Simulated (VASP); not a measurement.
# BiMo17HS36 (a cell with a defect) in VASP: single point with PBE

Aim: the single point of BiMo17HS36 (a cell with a defect) with PBE.

Program: VASP 6.6.1. These are calculated values, not measurements. Logs are shortened: lines on timing, memory, paths and dates and some standing lists are left out, and cuts for length are marked.

### Step 1. The cell of the first run

The cell holds a defect, 55 atoms: a = 9.367 Å, b = 9.367 Å, c = 12.083 Å, α = 90.00°, β = 90.00°, γ = 120.00°.

### Step 2. Single point, PBE

Contents of INCAR:

```
SYSTEM = BiMo17HS36
PREC = Accurate
ENCUT = 400
EDIFF = 1E-6
ISMEAR = 0
SIGMA = 0.01
LREAL = Auto
LASPH = .TRUE.
NELM = 120
ALGO = Normal
ISIF = 2
LWAVE = .FALSE.
LCHARG = .FALSE.
GGA = PE
NBANDS = 268
GGA_COMPAT = .FALSE.
```

Contents of KPOINTS:

```
Automatic mesh
0
Gamma
  1 1 1
  0.25 0.25 0.25
```

Contents of POSCAR:

```
BiMo17HS36
1.0
    9.3669867963      0.0000000847      0.0000000000
   -4.6834934715      8.1120484801      0.0000000000
    0.0000000000      0.0000000000     12.0827026882
Mo S Bi H
17 36 1 1
Direct
    0.2213821251      0.1101778330      0.2492957428
    0.1062191822      0.2162087237      0.7494267505
    0.2212218178      0.4445105896      0.2484550780
    0.1068088559      0.5536792659      0.7495858656
    0.2212846915      0.7785926534      0.2492329553
    0.1106451147      0.8859715248      0.7489958789
    0.5546640732      0.1112035753      0.2494580595
    0.4452082250      0.2140730276      0.7503379241
    0.5544373438      0.4444118162      0.2490207244
    0.5546276105      0.7780206215      0.2488025389
    0.4475156095      0.8969224969      0.7503521122
    0.8874287090      0.1108653399      0.2491667781
    0.7797333576      0.2231160981      0.7486759815
    0.8873312460      0.4442652205      0.2491288732
    0.7847670073      0.5492173984      0.7485636925
    0.8881180932      0.7777578501      0.2499601950
    0.7821165239      0.8995621291      0.7486610552
    0.2225904395      0.1087018696      0.6192807785
    0.1104307144      0.2206278579      0.3783579053
    0.2209679349      0.1077427437      0.8796544855
    0.1104818162      0.2205127672      0.1188823341
    0.2080854549      0.4352058915      0.6100780549
    0.1103318144      0.5561729320      0.3787523163
    0.1831993077      0.4221549136      0.8944682902
    0.1100485813      0.5560871646      0.1186065882
    0.2240728887      0.7779187750      0.6195790692
    0.1105173424      0.8883279760      0.3806170170
    0.2224576803      0.7772689296      0.8797247315
    0.1098102494      0.8881695884      0.1181993139
    0.5570010776      0.1114716091      0.6160160702
    0.4439729399      0.2220483889      0.3801270085
    0.5590266756      0.1129001961      0.8821932846
    0.4435355746      0.2211719878      0.1185931649
    0.5676853831      0.4344818407      0.6180296613
    0.4438040214      0.5554122291      0.3795514095
    0.5772625700      0.4239906170      0.8926916596
    0.4439973728      0.5553850786      0.1175632281
    0.5675211903      0.7973400937      0.6190756949
    0.4439051989      0.8885739640      0.3799421267
    0.5781329227      0.8188244794      0.8921682962
    0.4436194674      0.8891668824      0.1186355015
    0.8898720531      0.1127116175      0.6173488295
    0.7769188731      0.2218566512      0.3801983378
    0.8916056527      0.1161959599      0.8808267488
    0.7769807920      0.2219425094      0.1183291341
    0.8910275053      0.4434355980      0.6162974372
    0.7766144850      0.5545740866      0.3804065325
    0.8906818191      0.4421823336      0.8817275839
    0.7775489449      0.5558684697      0.1189615075
    0.8872291892      0.7772625152      0.6195303186
    0.7766678210      0.8884239958      0.3801126686
    0.8862487082      0.7759883693      0.8775294952
    0.7781763653      0.8885505120      0.1188829697
    0.4450066789      0.5546934879      0.7744022660
    0.0844186194      0.3697856057      0.5325335503
```

Potentials or basis: VASP PAW PBE potentials, release 64 (Mo_sv, S, Bi_d, H).

Command:

```console
> cat potpaw_PBE.64/Mo_sv/POTCAR potpaw_PBE.64/S/POTCAR potpaw_PBE.64/Bi_d/POTCAR potpaw_PBE.64/H/POTCAR > POTCAR
> mpirun -np 1 vasp_std > vasp.out
```

OUTCAR:

```text
SYSTEM = BiMo17HS36
   PREC = Accurate
   ENCUT = 400
   EDIFF = 1E-6
   ISMEAR = 0
   LREAL = Auto
   LASPH = .TRUE.
   NELM = 120
   ISIF = 2
   GGA = PE

 ion  position               nearest neighbor table
   1  0.221  0.110  0.249-  19 2.38  21 2.39  33 2.40  29 2.40  27 2.40  31 2.40   5 3.11   7 3.12
                            16 3.12   9 3.13  12 3.13   3 3.13
   2  0.106  0.216  0.749-  44 2.36  42 2.37  20 2.40  18 2.40  24 2.43  22 2.45  17 3.00  13 3.09
                             6 3.11   4 3.16   8 3.19  54 3.19
   3  0.221  0.445  0.248-  25 2.39  23 2.40  21 2.40  19 2.40  37 2.40  35 2.40   9 3.12  10 3.12
                            12 3.13  14 3.13   5 3.13   1 3.13
   4  0.107  0.554  0.750-  48 2.37  46 2.38  28 2.40  26 2.40  24 2.44  22 2.45  15 3.00  13 3.08
                             6 3.09   2 3.16  54 3.18  11 3.20
   5  0.221  0.779  0.249-  23 2.39  27 2.39  29 2.39  41 2.40  25 2.40  39 2.40   1 3.11  16 3.12
                             7 3.12  10 3.13   3 3.13  14 3.13
   6  0.111  0.886  0.749-  26 2.38  28 2.39  18 2.39  52 2.39  20 2.39  50 2.39   4 3.09   8 3.10
                            15 3.10  11 3.11   2 3.11  17 3.14
   7  0.555  0.111  0.249-  33 2.39  31 2.39  41 2.40  43 2.40  39 2.40  45 2.40   1 3.12  14 3.12
                            12 3.12   5 3.12  10 3.12   9 3.12
   8  0.445  0.214  0.750-  32 2.36  30 2.38  20 2.40  34 2.40  18 2.40  36 2.43  11 2.98  13 3.09
                             6 3.10  15 3.16   2 3.19  54 3.20
   9  0.554  0.444  0.249-  35 2.39  49 2.40  37 2.40  33 2.40  31 2.40  47 2.40  14 3.12   3 3.12
[... 6 lines left out ...]
                            14 3.12  16 3.12   3 3.13   1 3.13
  13  0.780  0.223  0.749-  44 2.39  42 2.39  48 2.40  46 2.40  32 2.41  30 2.42  15 3.03  17 3.04
                             4 3.08  11 3.08   2 3.09   8 3.09
  14  0.887  0.444  0.249-  49 2.39  23 2.39  47 2.39  45 2.40  25 2.40  43 2.40   7 3.12   9 3.12
                            16 3.12  12 3.12   3 3.13   5 3.13
  15  0.785  0.549  0.749-  46 2.35  48 2.36  34 2.36  52 2.41  50 2.42  36 2.43   4 3.00  13 3.03
                             6 3.10   8 3.16  54 3.22  17 3.29
  16  0.888  0.778  0.250-  53 2.39  51 2.39  49 2.40  27 2.40  47 2.40  29 2.40   5 3.12   1 3.12
                            14 3.12  12 3.12   9 3.12  10 3.13
  17  0.782  0.900  0.749-  38 2.34  42 2.35  44 2.37  40 2.41  50 2.42  52 2.42   2 3.00  13 3.04
                            11 3.12   6 3.14  54 3.21  15 3.29
  18  0.223  0.109  0.619-   6 2.39   8 2.40   2 2.40
  19  0.110  0.221  0.378-   1 2.38  12 2.39   3 2.40
  20  0.221  0.108  0.880-   6 2.39   8 2.40   2 2.40
  21  0.110  0.221  0.119-   1 2.39  12 2.40   3 2.40
  22  0.208  0.435  0.610-  55 1.37   2 2.45   4 2.45  54 2.76
  23  0.110  0.556  0.379-   5 2.39  14 2.39   3 2.40
  24  0.183  0.422  0.894-   2 2.43   4 2.44  54 2.57
  25  0.110  0.556  0.119-   3 2.39   5 2.40  14 2.40
  26  0.224  0.778  0.620-   6 2.38   4 2.40  11 2.41
  27  0.111  0.888  0.381-   5 2.39  16 2.40   1 2.40
  28  0.222  0.777  0.880-   6 2.39   4 2.40  11 2.40
[... 23 lines left out ...]
  52  0.886  0.776  0.878-   6 2.39  15 2.41  17 2.42
  53  0.778  0.889  0.119-  16 2.39  12 2.39  10 2.40
[... 244 lines left out ...]
   IALGO  =     38    algorithm
   IMIX   =      4    mixing-type and parameters
     AMIX     =   0.40;   BMIX     =  1.00
     AMIX_MAG =   1.60;   BMIX_MAG =  1.00
  volume/ion in A,a.u.               =      16.69       112.65
  Fermi-wavevector in a.u.,A,eV,Ry     =   1.309612  2.474808 23.335124  1.715083
  Thomas-Fermi vector in A             =   2.440199
   LORBIT       =      0    0 simple, 1 ext, 2 COOP (PROOUT), +10 PAW based schemes
   GGA     = PE    functional components
   LHFCALC =     F    Hartree Fock is set to
   AEXX    =    0.0000 exact exchange contribution
   IVDW    =     0    specifies the selected vdW correction
   LEPSILON=     F    determine dielectric tensor
   LRPA    =     F    only Hartree local field effects (RPA)
 non-spin polarized calculation
 Gauss-broadening in eV      SIGMA  =   0.01
  energy-cutoff  :      400.00
  volume of cell :      918.11
 maximum number of plane-waves:     16670
 NGX is ok and might be reduce to    64
   NGX = 31   NGY = 31   NGZ = 39

 number of electron     470.0000071 magnetization

 Free energy of the ion-electron system (eV)
  ---------------------------------------------------
  ext. energy  EPLUGINS =         0.00000000
  ---------------------------------------------------
  free energy    TOTEN  =      -379.91692212 eV

  energy without entropy =     -379.91692212  energy(sigma->0) =     -379.91692212

 E-fermi :   8.2486     XC(G=0): -11.1626

 val. band max:        8.2002778889   @ k =  -0.2500   0.5000   0.2500
 cond. band min:       8.3023287285   @ k =  -0.2500   0.5000   0.2500
 fundamental gap:      0.1020508396
 Fermi energy:         8.2485972838

 k-point     1 :       0.2500    0.2500    0.2500
  band No.  band energies     occupation
      1     -53.2724      2.00000
      2     -53.2633      2.00000
      3     -53.2562      2.00000
      4     -53.2432      2.00000
      5     -53.2371      2.00000
      6     -53.2358      2.00000
[... 1489 lines left out ...]
    246       9.9213      0.00000
    247       9.9434      0.00000
 [bands above 247 left out]

------------------------ aborting loop because EDIFF is reached ----------------------------------------

  FORCE on cell =-STRESS in cart. coord.  units (eV):
  Direction    XX          YY          ZZ          XY          YZ          ZX
  --------------------------------------------------------------------------------------
  -------------------------------------------------------------------------------------
  Total       57.1123672     59.0920168     24.8220516     -2.1284362      0.0797427      0.3879099
  in kB       99.6658114    103.1204639     43.3165360     -3.7142975      0.1391576      0.6769349
  external PRESSURE =      82.0342704 kB  Pullay stress =       0.0000000 kB

 VOLUME and BASIS-vectors are now :
 -----------------------------------------------------------------------------
  energy-cutoff  :      400.00
  volume of cell :      918.11
      direct lattice vectors                 reciprocal lattice vectors
     9.366986796  0.000000085  0.000000000     0.106757917  0.061636713  0.000000000
    -4.683493472  8.112048480  0.000000000    -0.000000001  0.123273424  0.000000000
     0.000000000  0.000000000 12.082702688     0.000000000  0.000000000  0.082762940

 POSITION                                       TOTAL-FORCE (eV/Angst)
 -----------------------------------------------------------------------------------
      1.55767      0.89377      3.01217         0.115832     -0.066211     -0.000127
     -0.01766      1.75390      9.05510         0.049820     -0.075419      0.009338
     -0.00968      3.60589      3.00201         0.114700     -0.048142     -0.002925
     -1.59268      4.49147      9.05702        -0.114075      0.014744      0.039949
     -1.57376      6.31598      3.01141         0.101794     -0.069974     -0.002223
     -3.11303      7.18704      9.04989        -0.240341      0.235889      0.029050
[... 47 lines left out ...]
      1.57047      4.49970      9.35687         0.105102     -0.008274      0.004352
     -0.94114      2.99972      6.43444         0.021203      0.062669      0.053285
 -----------------------------------------------------------------------------------
    total drift:                                0.000194     -0.002609      0.004519

  FREE ENERGIE OF THE ION-ELECTRON SYSTEM (eV)
  ---------------------------------------------------
  free  energy   TOTEN  =      -379.9169221249 eV

  energy  without entropy=     -379.9169221249  energy(sigma->0) =     -379.91692212
```

Wall time 41 min (1 thread of AMD EPYC 7R13 (Zen 3), shared host); peak memory 1.1 GiB.

What came out:

```yaml
Free_energy: -379.9169 eV
Pressure: 8.2 GPa
Largest_force: 0.369 eV/Å
Band_gap_on_the_k_mesh: 0.10 eV
```

Forces on the atoms (eV/Å):
```
Mo   0.116 -0.066  0.000
Mo   0.050 -0.075  0.009
Mo   0.115 -0.048 -0.003
Mo  -0.114  0.015  0.040
Mo   0.102 -0.070 -0.002
Mo  -0.240  0.236  0.029
Mo   0.089 -0.046 -0.001
Mo   0.104  0.227 -0.013
Mo   0.114 -0.074 -0.002
Mo   0.105 -0.071  0.018
Mo  -0.010 -0.049  0.039
Mo   0.101 -0.062 -0.014
Mo  -0.098  0.045  0.004
Mo   0.110 -0.055  0.025
Mo  -0.329 -0.145 -0.082
Mo   0.105 -0.053 -0.006
Mo   0.159  0.079  0.056
S    0.031 -0.034  0.040
S   -0.053  0.026  0.013
S    0.041 -0.043 -0.044
S   -0.075  0.036 -0.017
S   -0.057 -0.006 -0.157
S   -0.046  0.037 -0.034
S   -0.037  0.111  0.077
S   -0.034  0.028  0.009
S    0.035 -0.020  0.000
S   -0.048  0.035 -0.012
S    0.037 -0.005 -0.022
S   -0.036  0.024  0.015
S    0.000 -0.008  0.051
S   -0.054  0.023 -0.026
S    0.048 -0.029 -0.072
S   -0.058  0.014  0.041
S    0.051 -0.069  0.167
S   -0.052  0.028 -0.018
S    0.045 -0.066 -0.147
S   -0.050  0.026  0.011
S   -0.125  0.044 -0.072
S   -0.040  0.021 -0.008
S   -0.121  0.006  0.023
S   -0.068  0.023  0.011
S    0.034  0.011 -0.075
S   -0.027  0.029 -0.021
S   -0.006 -0.127  0.062
S   -0.042  0.013  0.011
S    0.059 -0.007  0.058
S   -0.058  0.038 -0.031
S    0.140 -0.019 -0.048
S   -0.029  0.045  0.021
S    0.065 -0.091 -0.025
S   -0.059  0.038  0.008
S    0.041 -0.007  0.034
S   -0.056  0.032  0.018
Bi   0.105 -0.008  0.004
H    0.021  0.063  0.053
```

Stress tensor (GPa, compression positive):
```
 9.97 -0.37  0.07
-0.37 10.31  0.01
 0.07  0.01  4.33
```

Caveat: the k points lie up to 0.77 Å⁻¹ apart; spin-orbit coupling is left out, which moves the levels of the heavy elements.
